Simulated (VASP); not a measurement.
# InSe: molecular dynamics

Aim: follow InSe in time and read averages from the run. The start is a cell from a database of measured crystal structures.

Calculated with VASP 6.6.1; LDA; plane waves and PAW (In, Se).

Most raw output is cut from this account.

The database entry behind the starting cell differs from later determinations by our own check (c about 1.7 % long), so it need not match the best structure at ambient conditions.

### 1. The structure

It takes space group P6_3/mmc (No. 194, hexagonal). The conventional cell has a = 4.050 Å, b = 4.050 Å, c = 16.930 Å, α = 90.00°, β = 90.00°, γ = 120.00°. In has 3 Se at 2.52 Å nearest. Nearest to Se lie 3 In at 2.52 Å. Farther neighbours and most contacts between anions are not listed.

### 2. Relax the host

First cell and atoms are relaxed at a raised cutoff, so that later runs start from this functional's own cell.

Contents of INCAR:

```
SYSTEM = InSe
PREC = Accurate
ENCUT = 350
EDIFF = 1E-06
NELM = 120
ISMEAR = 0
SIGMA = 0.1
LREAL = .FALSE.
ALGO = Normal
GGA = CA
NBANDS = 26
LORBIT = 11
LWAVE = .FALSE.
LCHARG = .FALSE.
KPAR = 4
LASPH = .TRUE.
IBRION = 2
NSW = 40
ISIF = 3
EDIFFG = -0.02
POTIM = 0.4
```

Contents of POSCAR:

```
InSe
1.0
    4.0500000000      0.0000000000      0.0000000000
   -2.0250000000      3.5074028853      0.0000000000
    0.0000000000      0.0000000000     16.9300000000
In Se
4 4
Direct
    0.6666666667      0.3333333333      0.8430000000
    0.3333333333      0.6666666667      0.3430000000
    0.6666666667      0.3333333333      0.6570000000
    0.3333333333      0.6666666667      0.1570000000
    0.6666666667      0.3333333333      0.3980000000
    0.3333333333      0.6666666667      0.8980000000
    0.6666666667      0.3333333333      0.1020000000
    0.3333333333      0.6666666667      0.6020000000
```

Contents of KPOINTS:

```
Automatic mesh
0
Gamma
5 5 2
0 0 0
```

Potentials, in the order of the species: In and Se (LDA family, release 64).

The run is started by

```bash
$ mpirun -np 4 vasp_std
```

Run time: 5.7 min. Hardware: 4 MPI ranks of Intel Xeon Platinum 8259CL at 2.50GHz (Skylake/Cascade Lake), shared host; peak memory 0.99 GiB; 17 min of CPU time.

The gap is read on the k-mesh alone, so it is an upper bound where the band edges lie off the mesh. The data set In keeps the semicore shell frozen, which is cheaper and a little less accurate. The run keeps the 24 symmetry operations of its start, so it cannot find a distortion of lower symmetry.

Relaxation path:

```csv
step,energy less that of the first step (eV),largest force (eV/Å),pressure (GPa),volume (Å³)
1,0.0000,2.8394,4.80,240.49
2,-1.1330,0.5397,-3.98,266.12
3,-1.1742,0.9363,-2.92,261.47
4,-1.5333,0.3775,-1.86,248.43
5,-1.6219,0.2998,-0.65,238.88
6,-1.7217,0.4040,0.56,232.43
7,-1.7370,0.4948,1.32,228.75
8,-1.7982,0.1589,0.12,230.63
9,-1.8004,0.0824,-0.14,231.04
10,-1.8032,0.0547,-0.13,230.41
11,-1.8037,0.0789,-0.11,230.00
12,-1.8051,0.0632,0.04,229.10
13,-1.8057,0.0884,0.28,227.82
14,-1.8064,0.0847,0.28,227.70
15,-1.8083,0.0733,0.26,227.36
16,-1.8113,0.0502,0.21,226.68
17,-1.8136,0.0148,0.14,225.32
18,-1.8141,0.0266,-0.04,225.99
19,-1.8141,0.0259,-0.04,225.98
20,-1.8144,0.0190,-0.02,226.00
```

```
conventional cell, symmetrised  before   after  change
                         a (Å)   4.050   3.986  -1.6 %
                         b (Å)   4.050   3.986  -1.6 %
                         c (Å)  16.930  16.427  -3.0 %
              volume (Å³/atom)   30.06   28.25  -6.0 %
```

The atoms that moved most (Å, as changes of fractional coordinates times the final cell):

| atom | dx | dy | dz | length |
| --- | --- | --- | --- | --- |
| Se6 | 0.000 | 0.000 | 0.219 | 0.219 |
| Se5 | 0.000 | 0.000 | 0.219 | 0.219 |
| Se8 | 0.000 | 0.000 | -0.219 | 0.219 |
| Se7 | 0.000 | 0.000 | -0.219 | 0.219 |
| In2 | 0.000 | 0.000 | -0.162 | 0.162 |
| In4 | 0.000 | 0.000 | 0.162 | 0.162 |
| In3 | 0.000 | 0.000 | 0.162 | 0.162 |
| In1 | 0.000 | 0.000 | -0.162 | 0.162 |

Final coordinates:

```cif
data_structure
_symmetry_space_group_name_H-M 'P 1'
_symmetry_Int_Tables_number 1
_cell_length_a 3.9858
_cell_length_b 3.9858
_cell_length_c 16.4272
_cell_angle_alpha 90.000
_cell_angle_beta 90.000
_cell_angle_gamma 120.000
_cell_volume 226.00
loop_
_atom_site_label
_atom_site_type_symbol
_atom_site_fract_x
_atom_site_fract_y
_atom_site_fract_z
_atom_site_occupancy
In1 In 0.66667 0.33333 0.83317 1
In2 In 0.33333 0.66667 0.33317 1
In3 In 0.66667 0.33333 0.66683 1
In4 In 0.33333 0.66667 0.16683 1
Se5 Se 0.66667 0.33333 0.41131 1
Se6 Se 0.33333 0.66667 0.91131 1
Se7 Se 0.66667 0.33333 0.08869 1
Se8 Se 0.33333 0.66667 0.58869 1
```

A gap read on the k-mesh alone can miss the band edges.

Numbers from this step:

- electronic cycles: 142
- electrons: 36
- free energy (TOTEN): -33.32 eV
- energy at zero smearing: -33.32 eV
- Fermi energy: 3.350 eV
- labelled metallic, from the levels on this mesh: no
- gap on the k-mesh: 0.2769 eV
- least direct gap on the k-mesh: 0.2769 eV

The run ended after 20 ionic steps, 1.814 eV below its first step, once forces and stress met EDIFFG = -0.02.

### 3. Relax the host again, on a new basis

The volume changed by more than 5 %, so the plane waves of the start no longer fit; a second relaxation removes that error.

Edit INCAR of step 2 so:

```diff
@@ -17,3 +17,3 @@
 IBRION = 2
-NSW = 40
+NSW = 30
 ISIF = 3
```

Contents of POSCAR:

```
InSe
1.0
    3.9857651497      0.0000000000      0.0000000000
   -1.9928825749      3.4517738732      0.0000000000
    0.0000000000      0.0000000000     16.4271995765
In Se
4 4
Direct
    0.6666666667      0.3333333333      0.8331650889
    0.3333333333      0.6666666667      0.3331650889
    0.6666666667      0.3333333333      0.6668349111
    0.3333333333      0.6666666667      0.1668349111
    0.6666666667      0.3333333333      0.4113092555
    0.3333333333      0.6666666667      0.9113092555
    0.6666666667      0.3333333333      0.0886907445
    0.3333333333      0.6666666667      0.5886907445
```

Contents of KPOINTS:

```
Automatic mesh
0
Gamma
6 6 2
0 0 0
```

The run is started by

```bash
$ mpirun -np 4 vasp_std
```

The job ended after 32 s (4 MPI ranks; peak memory 0.82 GiB; 82 s of CPU time).

Little changed from the start: no atom moved by 0.005 Å and no cell edge by 0.1 %.

This step gave:

```
electronic cycles              : 12
free energy (TOTEN)            : -33.35 eV
energy at zero smearing        : -33.35 eV
Fermi energy                   : 3.348 eV
gap on the k-mesh              : 0.2777 eV
least direct gap on the k-mesh : 0.2777 eV
```

The start already met the threshold, so nothing moved.

### 4. Molecular dynamics, ensemble langevin, n steps 150

System of this step: InSe. Symmetry: P6_3/mmc, No. 194, hexagonal system. Conventional cell: a = 3.986 Å, b = 3.986 Å, c = 16.427 Å, α = 90.00°, β = 90.00°, γ = 120.00°. In has 3 Se at 2.64 Å and 1 In at 2.73 Å nearest. Nearest to Se lie 3 In at 2.64 Å. Farther neighbours and most contacts between anions are not listed.

Few k-points, a looser threshold and, at fixed cell, a modest cutoff make many steps affordable, at some cost in the accuracy of forces and more in that of pressure. The electronic smearing is set to the highest ionic temperature of the stage, and to no less than 300 K.

Contents of INCAR:

```
SYSTEM = InSe
PREC = Normal
ENCUT = 220
EDIFF = 1E-04
NELM = 120
ISMEAR = -1
SIGMA = 0.1034
LREAL = Auto
ALGO = VeryFast
GGA = CA
NBANDS = 96
LWAVE = .FALSE.
LCHARG = .FALSE.
NCORE = 4
LASPH = .TRUE.
IBRION = 0
NSW = 150
POTIM = 2
TEBEG = 1200
TEEND = 1200
ISYM = 0
ISIF = 2
NELMIN = 4
MAXMIX = 40
NBLOCK = 1
RANDOM_SEED = 751036 0 0
NWRITE = 1
MDALGO = 3
LANGEVIN_GAMMA = 10 10
```

Contents of POSCAR:

```
InSe
1.0
    7.9715302994      0.0000000000      0.0000000000
   -3.9857651498      6.9035477464      0.0000000000
    0.0000000000      0.0000000000     16.4271995765
In Se
16 16
Direct
    0.3333333334      0.1666666666      0.8331650889
    0.3333333334      0.6666666666      0.8331650889
    0.8333333334      0.1666666666      0.8331650889
    0.8333333334      0.6666666666      0.8331650889
    0.1666666667      0.3333333334      0.3331650889
    0.1666666667      0.8333333334      0.3331650889
    0.6666666666      0.3333333334      0.3331650889
    0.6666666667      0.8333333334      0.3331650889
    0.3333333334      0.1666666666      0.6668349111
    0.3333333334      0.6666666666      0.6668349111
    0.8333333334      0.1666666666      0.6668349111
    0.8333333334      0.6666666666      0.6668349111
    0.1666666667      0.3333333334      0.1668349111
    0.1666666667      0.8333333334      0.1668349111
    0.6666666666      0.3333333334      0.1668349111
    0.6666666667      0.8333333334      0.1668349111
    0.3333333334      0.1666666666      0.4113092555
    0.3333333334      0.6666666666      0.4113092555
    0.8333333334      0.1666666666      0.4113092555
    0.8333333334      0.6666666666      0.4113092555
    0.1666666667      0.3333333334      0.9113092555
    0.1666666667      0.8333333334      0.9113092555
    0.6666666666      0.3333333334      0.9113092555
    0.6666666667      0.8333333334      0.9113092555
    0.3333333334      0.1666666666      0.0886907445
    0.3333333334      0.6666666666      0.0886907445
    0.8333333334      0.1666666666      0.0886907445
    0.8333333334      0.6666666666      0.0886907445
    0.1666666667      0.3333333334      0.5886907445
    0.1666666667      0.8333333334      0.5886907445
    0.6666666666      0.3333333334      0.5886907445
    0.6666666667      0.8333333334      0.5886907445
```

Contents of KPOINTS:

```
Automatic mesh
0
Gamma
1 1 1
0 0 0
```

The run is started by

```bash
$ mpirun -np 4 vasp_gam
```

The job ended after 18 min (4 MPI ranks; peak memory 0.54 GiB).

The trajectory, sampled:

```
time (fs)  T (K)  potential (meV/atom)
      2.0   1184                   0.0
     22.0    995                  27.6
     42.0    753                  77.1
     62.0    931                  89.8
     82.0    943                  90.4
    102.0    907                  94.3
    122.0    971                 105.4
    142.0    863                 117.3
    160.0    780                 139.5
    180.0    970                 158.2
    200.0   1138                 145.7
    220.0   1115                 135.3
    240.0   1103                 151.5
    260.0    985                 147.7
    280.0    930                 129.6
    300.0   1216                 112.5
```

Mean square displacement at the end: In 0.21 Å², Se 0.46 Å².

Positions (Å) and forces (eV/Å) at 300.0 fs:

```xyz
32
Lattice="7.972 0.000 0.000 -3.986 6.904 0.000 0.000 0.000 16.427" Properties=species:S:1:pos:R:3:forces:R:3 pbc="T T T"
In    1.935    1.135   14.049   -0.455    1.777   -0.502
In    0.103    4.559   14.025    0.032   -0.906   -0.946
In    5.682    1.470   13.841    0.106    0.674   -0.110
In    4.270    5.006   13.725   -0.108    0.904   -0.625
In   -0.346    2.215    5.496    0.641   -0.169   -0.316
In   -1.956    5.487    5.572   -0.135    0.142   -0.575
In    3.988    2.111    5.044   -0.333   -0.236    0.795
In    1.450    5.632    6.025    0.767   -0.188   -1.075
In    2.355    1.056   11.392   -0.209    0.416   -1.559
In   -0.082    4.646   10.958   -1.080   -1.103    1.154
In    5.967    1.761   11.122    0.984   -0.541    0.270
In    4.055    5.221   10.866    0.042    0.531    0.290
In    0.042    1.837    2.660   -0.359    0.399    0.185
In   -1.554    5.996    2.842   -0.334   -0.172    0.295
In    4.166    2.430    2.425    0.705    0.609   -0.024
In    2.252    5.804    2.937   -1.126    0.353    1.157
Se    1.946    1.036    6.604   -0.287    0.465   -0.147
Se   -0.321    4.667    8.094   -0.523   -0.889    1.366
Se    5.727    1.201    6.905   -0.139   -0.005    0.241
Se    3.945    4.277    6.471   -0.457    0.571    0.361
Se   -0.207    1.798   15.428    0.095    0.681   -0.048
Se   -1.418    6.101   15.358   -0.181   -1.324    1.401
Se    3.694    2.989   15.083    0.095   -1.182    0.557
Se    2.009    6.047   14.756    0.446   -0.614    0.191
Se    2.233    1.317    1.277   -0.884   -0.543   -0.334
Se    0.230    4.368    1.973    0.234   -0.319   -0.590
Se    5.633    0.792    1.051    0.534   -0.128    0.047
Se    4.241    5.025    1.649    0.848   -0.448   -0.715
Se    0.571    2.241    9.206    0.009   -1.050   -0.176
Se   -2.097    6.291    8.792   -0.409    1.369    0.623
Se    3.962    2.802   10.063   -0.517   -0.252   -0.658
Se    1.584    6.156    9.984    2.006    1.193   -0.514
```

This step gave:

```yaml
electronic_cycles: 618
electrons: 144
mean_temperature_over_the_second_half: 999.8 K
mean_potential_energy_over_the_second_half: -3.685 eV/atom
```

Second half of the stage. Pair distribution g(r) against r; read off at these points:

```
r (Å)  In-In  In-Se  Se-Se
 0.04      0      0      0
 0.21      0      0      0
 0.47      0      0      0
 0.64      0      0      0
 0.90      0      0      0
 1.07      0      0      0
 1.24      0      0      0
 1.50      0      0      0
 1.67      0      0      0
 1.84      0      0      0
 2.10      0      0      0
 2.27      0  0.033      0
 2.53  0.405   3.60  0.027
 2.70   1.56   4.17  0.024
 2.87  0.753   1.53   0.23
 3.13  0.458   1.05  0.617
 3.30  0.317  0.135   1.71
 3.47   0.43   0.05   1.48
 3.73   1.75  0.335   2.59
 3.81   2.23  0.291   2.58
 3.90   1.86  0.369   2.53
 4.16   1.88  0.689   2.02
 4.33   2.00   0.87   1.64
 4.50   1.22   1.04  0.699
 4.76   1.59   1.26   0.64
 4.93   1.33   1.01  0.334
 5.10  0.949  0.929  0.312
 5.36  0.499   1.18  0.349
 5.44  0.746  0.906  0.443
 5.53  0.576   1.05  0.655
 5.79  0.356   1.76  0.809
 5.96  0.287   1.89  0.311
```

Beyond half the shortest lattice vector, 4.0 Å, g(r) counts periodic images.

From every step, with the plain mean of all displacements taken off; figures from the saved frames alone differ a little. The mean square displacement by time:

```csv
time (fs),In (Å²),Se (Å²)
10,0.0018,0.004
20,0.0067,0.0147
30,0.014,0.0299
40,0.0234,0.0462
50,0.0337,0.0595
60,0.0442,0.0709
70,0.0555,0.0846
80,0.0637,0.100
90,0.0691,0.116
100,0.0747,0.131
110,0.082,0.147
120,0.0899,0.162
130,0.0975,0.175
140,0.107,0.189
150,0.116,0.205
160,0.125,0.221
170,0.131,0.238
180,0.133,0.261
190,0.134,0.277
200,0.138,0.290
210,0.146,0.299
220,0.160,0.301
230,0.177,0.303
240,0.193,0.309
250,0.205,0.318
260,0.211,0.335
270,0.214,0.356
280,0.215,0.388
290,0.214,0.426
```

(Continued in part 2 of 2.)

[Lines on the potential files, build, host, timing and source positions are cut from VASP's logs without a mark.]

[Logs are printed without paths, hosts, clocks, repeated set-up lines and the standing remarks that a program may print on its own settings, such as how far it seeks lower states.]

[Hosts, paths, dates, database ids (printed as entryN), source tags and the programs' standing remarks are cut or masked in the printed files.]

[Runs that stopped without an error message from VASP are left out.]
